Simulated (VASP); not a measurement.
# Sr3Ca (Fm-3m) in VASP: single point with r2SCAN

Aim: the single point of Sr3Ca with r2SCAN.

All numbers are computed with VASP 6.6.1; they aren't measurements. Logs are shortened: lines on timing, memory, paths and dates and some standing lists are left out, and cuts for length are marked.

### 1 The cell of the first run

It takes space group Fm-3m (No. 225, cubic). The conventional cell has a = 9.723 Å, b = 9.723 Å, c = 9.723 Å, α = 90.00°, β = 90.00°, γ = 90.00°. Within 5.5 Å of Sr (site symmetry -43m) lie 10 Sr at 4.21 to 4.86 Å and 4 Ca at 4.21 Å. Sr (site symmetry m-3m) has 8 Sr at 4.21 Å and 6 Ca at 4.86 Å within 5.5 Å. Ca (site symmetry m-3m) has 14 Sr at 4.21 to 4.86 Å within 5.5 Å.

### 2 Single point, r2SCAN (functional r2SCAN, strained)

Input file POSCAR:

```
Sr3Ca
1.0
    0.0000000000      4.8615803658      4.8615803658
    4.8615803658      0.0000000000      4.8615803658
    4.8615803658      4.8615803658      0.0000000000
Sr Ca
3 1
Direct
    0.2500000000      0.2500000000      0.2500000000
    0.7500000000      0.7500000000      0.7500000000
    0.5000000000      0.5000000000      0.5000000000
    0.0000000000      0.0000000000      0.0000000000
```

Input file INCAR.step1:

```
SYSTEM = Sr3Ca
ALGO = Normal
EDIFF = 1E-4
ENCUT = 520
GGA = PE
ISMEAR = 0
LASPH = .True.
LCHARG = .False.
LREAL = .False.
LWAVE = .True.
NBANDS = 28
NELM = 100
PREC = Accurate
SIGMA = 0.1
```

Input file INCAR.step2:

```
SYSTEM = Sr3Ca
ALGO = Normal
EDIFF = 1E-6
ENCUT = 520
ISIF = 2
ISMEAR = 0
ISTART = 1
LASPH = .True.
LCHARG = .False.
LMIXTAU = .True.
LREAL = .False.
LWAVE = .False.
METAGGA = R2SCAN
NBANDS = 28
NELM = 100
PREC = Accurate
SIGMA = 0.1
```

Input file KPOINTS:

```
k-points
0
Gamma
  8 8 8
  0 0 0
```

Potentials or basis: VASP PAW PBE potentials, release 64 (Sr_sv, Ca_sv).

On the command line:

```console
$ cat potpaw_PBE.64/Sr_sv/POTCAR potpaw_PBE.64/Ca_sv/POTCAR > POTCAR
$ cp INCAR.step1 INCAR
$ mpirun -np 1 vasp_std > vasp.out
$ cp INCAR.step2 INCAR
$ mpirun -np 1 vasp_std > vasp.out
```

OUTCAR:

```text
SYSTEM = Sr3Ca
   EDIFF = 1E-6
   ENCUT = 520
   ISIF = 2
   ISMEAR = 0
   ISTART = 1
   LASPH = .True.
   LREAL = .False.
   METAGGA = R2SCAN
   NELM = 100
   PREC = Accurate

 ion  position               nearest neighbor table
   1  0.250  0.250  0.250-   3 4.21   3 4.21   3 4.21   3 4.21   2 4.86   2 4.86   2 4.86   2 4.86
                             2 4.86   2 4.86
   2  0.750  0.750  0.750-   3 4.21   3 4.21   3 4.21   3 4.21   1 4.86   1 4.86   1 4.86   1 4.86
                             1 4.86   1 4.86
   3  0.500  0.500  0.500-   1 4.21   1 4.21   1 4.21   1 4.21   2 4.21   2 4.21   2 4.21   2 4.21

   4  0.000  0.000  0.000-

  LATTYP: Found a face centered cubic cell.
 ALAT       =     9.7231607316

  Lattice vectors:

 A1 = (   0.0000000000,   4.8615803658,   4.8615803658)
 A2 = (   4.8615803658,   0.0000000000,   4.8615803658)
 A3 = (   4.8615803658,   4.8615803658,   0.0000000000)

Analysis of symmetry for initial positions (statically):
=====================================================================
 Subroutine PRICEL returns:
 Original cell was already a primitive cell.

 Routine SETGRP: Setting up the symmetry group for a
 face centered cubic supercell.

 Subroutine GETGRP returns: Found 48 space group operations
 (whereof 48 operations were pure point group operations)
 out of a pool of 48 trial point group operations.

The static configuration has the point symmetry O_h .

Analysis of symmetry for dynamics (positions and initial velocities):
=====================================================================
 Subroutine PRICEL returns:
 Original cell was already a primitive cell.

 Routine SETGRP: Setting up the symmetry group for a
 face centered cubic supercell.

 Subroutine GETGRP returns: Found 48 space group operations
 (whereof 48 operations were pure point group operations)
 out of a pool of 48 trial point group operations.

The dynamic configuration has the point symmetry O_h .

 Subroutine INISYM returns: Found 48 space group operations
 (whereof 48 operations are pure point group operations),
 and found     1 'primitive' translations

----------------------------------------------------------------------------------------

                                     Primitive cell

  volume of cell :     229.8066

  direct lattice vectors                    reciprocal lattice vectors
     0.000000000  4.861580366  4.861580366    -0.102847215  0.102847215  0.102847215
     4.861580366  0.000000000  4.861580366     0.102847215 -0.102847215  0.102847215
     4.861580366  4.861580366  0.000000000     0.102847215  0.102847215 -0.102847215

  length of vectors
     6.875312888  6.875312888  6.875312888     0.178136601  0.178136601  0.178136601

  position of ions in fractional coordinates (direct lattice)
     0.250000000  0.250000000  0.250000000
     0.750000000  0.750000000  0.750000000
     0.500000000  0.500000000  0.500000000
     0.000000000  0.000000000  0.000000000

  ion indices of the primitive-cell ions
   primitive index   ion index
                 1           1
                 2           2
                 3           3
                 4           4

----------------------------------------------------------------------------------------

 KPOINTS: k-points

Automatic generation of k-mesh.
 Grid dimensions read from file:
 generate k-points for:    8    8    8

 Generating k-lattice:

  Cartesian coordinates                     Fractional coordinates (reciprocal lattice)
    -0.012855902  0.012855902  0.012855902     0.125000000  0.000000000  0.000000000
     0.012855902 -0.012855902  0.012855902     0.000000000  0.125000000  0.000000000
     0.012855902  0.012855902 -0.012855902     0.000000000  0.000000000  0.125000000

  Length of vectors
     0.022267075  0.022267075  0.022267075

  Shift w.r.t. Gamma in fractional coordinates (k-lattice)
     0.000000000  0.000000000  0.000000000

 Subroutine IBZKPT returns following result:
 ===========================================

 Found     29 irreducible k-points:

 Following reciprocal coordinates:
            Coordinates               Weight
  0.000000  0.000000  0.000000      1.000000
  0.125000  0.000000  0.000000      8.000000
  0.250000  0.000000  0.000000      8.000000
  0.375000  0.000000  0.000000      8.000000
  0.500000  0.000000  0.000000      4.000000
  0.125000  0.125000  0.000000      6.000000
[... 16 lines left out ...]
  0.500000  0.250000  0.125000     48.000000
 -0.375000  0.250000  0.125000     24.000000
 [... further k-points ...]
   k-points           NKPTS =     29   k-points in BZ     NKDIM =     29   number of bands    NBANDS=     28
   number of dos      NEDOS =    301   number of ions     NIONS =      4
   total plane-waves  NPLWV = 157464
   dimension x,y,z NGX =    54 NGY =   54 NGZ =   54
   dimension x,y,z NGXF=   108 NGYF=  108 NGZF=  108
   ions per type =               3   1
   NGX,Y,Z   is equivalent  to a cutoff of  13.06, 13.06, 13.06 a.u.
   NGXF,Y,Z  is equivalent  to a cutoff of  26.11, 26.11, 26.11 a.u.
 SYSTEM =  Sr3Ca
   PREC   = accura    normal or accurate (medium, high low for compatibility)
   ISTART =      1    job   : 0-new  1-cont  2-samecut
   ICHARG =      0    charge: 1-file 2-atom 10-const
   ISPIN  =      1    spin polarized calculation?
   LNONCOLLINEAR =      F non collinear calculations
   LSORBIT =      F    spin-orbit coupling
   LASPH  =      T    aspherical Exc in radial PAW
   ENCUT  =  520.0 eV  38.22 Ry    6.18 a.u.  12.78 12.78 12.78*2*pi/ulx,y,z
   NELM   =    100;   NELMIN=  2; NELMDL=  0     # of ELM steps
   EDIFF  = 0.1E-05   stopping-criterion for ELM
   LREAL  =      F    real-space projection
   EDIFFG = 0.1E-04   stopping-criterion for IOM
   NSW    =      0    number of steps for IOM
   IBRION =     -1    ionic relax: 0-MD 1-quasi-New 2-CG
   NFREE  =      0    steps in history (QN), initial steepest desc. (CG)
   ISIF   =      2    stress and relaxation
   ISYM   =      2    0-nonsym 1-usesym 2-fastsym
   POTIM  = 0.5000    time-step for ionic-motion
   TEBEG  =    0.0;   TEEND  =   0.0 temperature during run
   PSTRESS=    0.0 pullay stress
   NELECT =      40.0000    total number of electrons
   NUPDOWN=      -1.0000    fix difference up-down
   EMIN   =  10.00;   EMAX   =-10.00  energy-range for DOS
   EFERMI =   0.00;   METHOD = LEGACY
   ISMEAR =     0;   SIGMA  =   0.10  broadening in eV -4-tet -1-fermi 0-gaus
   EFERMI_NEDOS =   21; number of points for ismear=-14 and -15
   IALGO  =     38    algorithm
   IMIX   =      4    mixing-type and parameters
     AMIX     =   0.40;   BMIX     =  1.00
     AMIX_MAG =   1.60;   BMIX_MAG =  1.00
  volume/ion in A,a.u.               =      57.45       387.70
  Fermi-wavevector in a.u.,A,eV,Ry     =   0.914059  1.727320 11.367709  0.835503
  Thomas-Fermi vector in A             =   2.038642
   LORBIT       =      0    0 simple, 1 ext, 2 COOP (PROOUT), +10 PAW based schemes
   METAGGA = R2SCAN    functional components
   LHFCALC =     F    Hartree Fock is set to
   AEXX    =    0.0000 exact exchange contribution
   IVDW    =     0    specifies the selected vdW correction
   LEPSILON=     F    determine dielectric tensor
   LRPA    =     F    only Hartree local field effects (RPA)
 non-spin polarized calculation
 Gauss-broadening in eV      SIGMA  =   0.10
  energy-cutoff  :      520.00
  volume of cell :      229.81
 maximum number of plane-waves:      6230
 NGX is ok and might be reduce to    54
   NGX = 25   NGY = 25   NGZ = 25

 number of electron      40.0000000 magnetization

 Free energy of the ion-electron system (eV)
  ---------------------------------------------------
  ext. energy  EPLUGINS =         0.00000000
  ---------------------------------------------------
  free energy    TOTEN  =       -52.19377161 eV

  energy without entropy =      -52.15066831  energy(sigma->0) =      -52.17221996

 E-fermi :   1.3379     XC(G=0):  -7.5550

 val. band max:        1.3365954166   @ k =   0.2500   0.1250   0.0000
 cond. band min:       1.3386831402   @ k =  -0.3750   0.1250   0.0000
 fundamental gap:      0.0020877236
 Fermi energy:         1.3379008810

 k-point     1 :       0.0000    0.0000    0.0000
  band No.  band energies     occupation
      1     -43.0781      2.00000
      2     -36.8640      2.00000
      3     -36.8013      2.00000
      4     -36.8000      2.00000
      5     -23.1519      2.00000
      6     -23.1519      2.00000
[... 20 lines left out ...]
     27       3.8603      0.00000
     28       3.8603      0.00000

 k-point     2 :       0.1250    0.0000    0.0000
  band No.  band energies     occupation
      1     -43.0781      2.00000
      2     -36.8639      2.00000
      3     -36.8013      2.00000
      4     -36.8001      2.00000
      5     -23.1519      2.00000
      6     -23.1519      2.00000
[... 20 lines left out ...]
     27       3.7871      0.00000
     28       3.9406      0.00000

 k-point     3 :       0.2500    0.0000    0.0000
  band No.  band energies     occupation
      1     -43.0781      2.00000
      2     -36.8636      2.00000
      3     -36.8014      2.00000
      4     -36.8004      2.00000
      5     -23.1519      2.00000
      6     -23.1519      2.00000
[... 20 lines left out ...]
     27       3.5461      0.00000
     28       3.5461      0.00000

 k-point     4 :       0.3750    0.0000    0.0000
  band No.  band energies     occupation
      1     -43.0781      2.00000
      2     -36.8633      2.00000
      3     -36.8013      2.00000
      4     -36.8007      2.00000
      5     -23.1519      2.00000
      6     -23.1519      2.00000
[... 578 lines left out ...]
     27       3.5032      0.00000
     28       3.6518      0.00000

 k-point    23 :       0.5000    0.2500    0.1250
  band No.  band energies     occupation
      1     -43.0781      2.00000
      2     -36.8631      2.00000
      3     -36.8014      2.00000
      4     -36.8008      2.00000
      5     -23.1520      2.00000
      6     -23.1519      2.00000
[... 20 lines left out ...]
     27       3.2002      0.00000
     28       3.2590      0.00000

 k-point    24 :      -0.3750    0.2500    0.1250
  band No.  band energies     occupation
      1     -43.0781      2.00000
      2     -36.8630      2.00000
      3     -36.8012      2.00000
      4     -36.8011      2.00000
      5     -23.1520      2.00000
      6     -23.1519      2.00000
[... 20 lines left out ...]
     27       2.9517      0.00000
     28       2.9609      0.00000

 [... further k-points ...]
[... 5 lines left out ...]
  --------------------------------------------------------------------------------------
  -------------------------------------------------------------------------------------
  Total       -1.3014499     -1.3014499     -1.3014499     -0.0000000     -0.0000000      0.0000000
  in kB       -9.0735168     -9.0735168     -9.0735168     -0.0000000     -0.0000000      0.0000000
  external PRESSURE =      -9.0735168 kB  Pullay stress =       0.0000000 kB

 VOLUME and BASIS-vectors are now :
 -----------------------------------------------------------------------------
  energy-cutoff  :      520.00
  volume of cell :      229.81
      direct lattice vectors                 reciprocal lattice vectors
     0.000000000  4.861580366  4.861580366    -0.102847215  0.102847215  0.102847215
     4.861580366  0.000000000  4.861580366     0.102847215 -0.102847215  0.102847215
     4.861580366  4.861580366  0.000000000     0.102847215  0.102847215 -0.102847215

 POSITION                                       TOTAL-FORCE (eV/Angst)
 -----------------------------------------------------------------------------------
      2.43079      2.43079      2.43079         0.000000      0.000000      0.000000
      7.29237      7.29237      7.29237        -0.000000     -0.000000     -0.000000
      4.86158      4.86158      4.86158         0.000000     -0.000000     -0.000000
      0.00000      0.00000      0.00000         0.000000     -0.000000     -0.000000
 -----------------------------------------------------------------------------------
    total drift:                                0.000000      0.000000     -0.000000

  FREE ENERGIE OF THE ION-ELECTRON SYSTEM (eV)
  ---------------------------------------------------
  free  energy   TOTEN  =       -52.1937716114 eV

  energy  without entropy=      -52.1506683053  energy(sigma->0) =      -52.17221996
```

It took 26 min on 1 thread of Intel Xeon Platinum 8259CL at 2.50GHz (Skylake/Cascade Lake), shared host; peak memory 0.51 GiB.

Results:

| Item | Value |
| --- | --- |
| Free energy | -52.1938 eV |
| Pressure | -0.9 GPa |
| Band gap on the k mesh | zero (band 20 reaches 1.58 eV, above the bottom of band 21 at 1.30 eV) |

Levels at points of the mesh, in eV from the Fermi level:
```csv
k point,band 16,band 17,band 18,band 19,band 20,band 21,band 22,band 23,band 24,band 25
"(0.00, 0.00, 0.00)",-19.45,-3.77,0.09,0.09,0.25,0.25,0.25,0.48,0.48,0.48
"(0.50, 0.00, 0.00)",-19.45,-2.34,-2.31,0.05,0.05,0.29,0.29,0.74,0.80,1.41
"(0.50, 0.50, 0.00)",-19.46,-1.91,-1.89,-0.94,-0.78,-0.04,-0.04,1.43,1.47,1.47
```

Caveat: the cell differs from its parent crystal (functional r2SCAN, strained); the PAW data sets were made with another functional, which shifts forces and pressure a little.
